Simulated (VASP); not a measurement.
Ti3InC, 5 atoms in the cell. The typed cell holds 5 atoms: a = 4.236 Å, b = 4.236 Å, c = 4.236 Å, α = 90.00°, β = 90.00°, γ = 90.00°. The cell comes from a database or a generator and needn't be the stable form of this composition. The cell isn't the ideal one: grid = ENCUT=900 k=6x6x6 ISMEAR=0 SIGMA=0.02 PREC=Accurate EDIFF=1e-08 LREAL=False ADDGRID=False LASPH=True; atoms moved at random, drawn with an rms of 0.1 Å.

* Program: VASP 6.6.1
* Task: single point
* Functional: PBE
* Potentials or basis: VASP PAW PBE potentials, release 64 (In_d, Ti_sv, C_s)
* Cutoff: 900 eV
* k mesh: 6 × 6 × 6
* Occupations: gaussian, width 0.02 eV
* Spin: no spin polarisation
* Further INCAR settings: ADDGRID = False; ALGO = Normal; EDIFF = 1e-08

Potentials or basis: VASP PAW PBE potentials, release 64 (In_d, Ti_sv, C_s).

Command:

```console
$ cat potpaw_PBE.64/In_d/POTCAR potpaw_PBE.64/Ti_sv/POTCAR potpaw_PBE.64/C_s/POTCAR > POTCAR
$ mpirun -np 1 vasp_std > vasp.out
```

Hardware: 1 thread of Intel(R) Xeon(R) Platinum 8375C CPU @ 2.90GHz (Ice Lake), on a shared host.

Q: How long does it take, and how much memory?

A: It took 13 min on 1 thread of Intel(R) Xeon(R) Platinum 8375C CPU @ 2.90GHz (Ice Lake) (shared host), peak memory 0.66 GiB. Counts: scf iterations 21, k points 112.
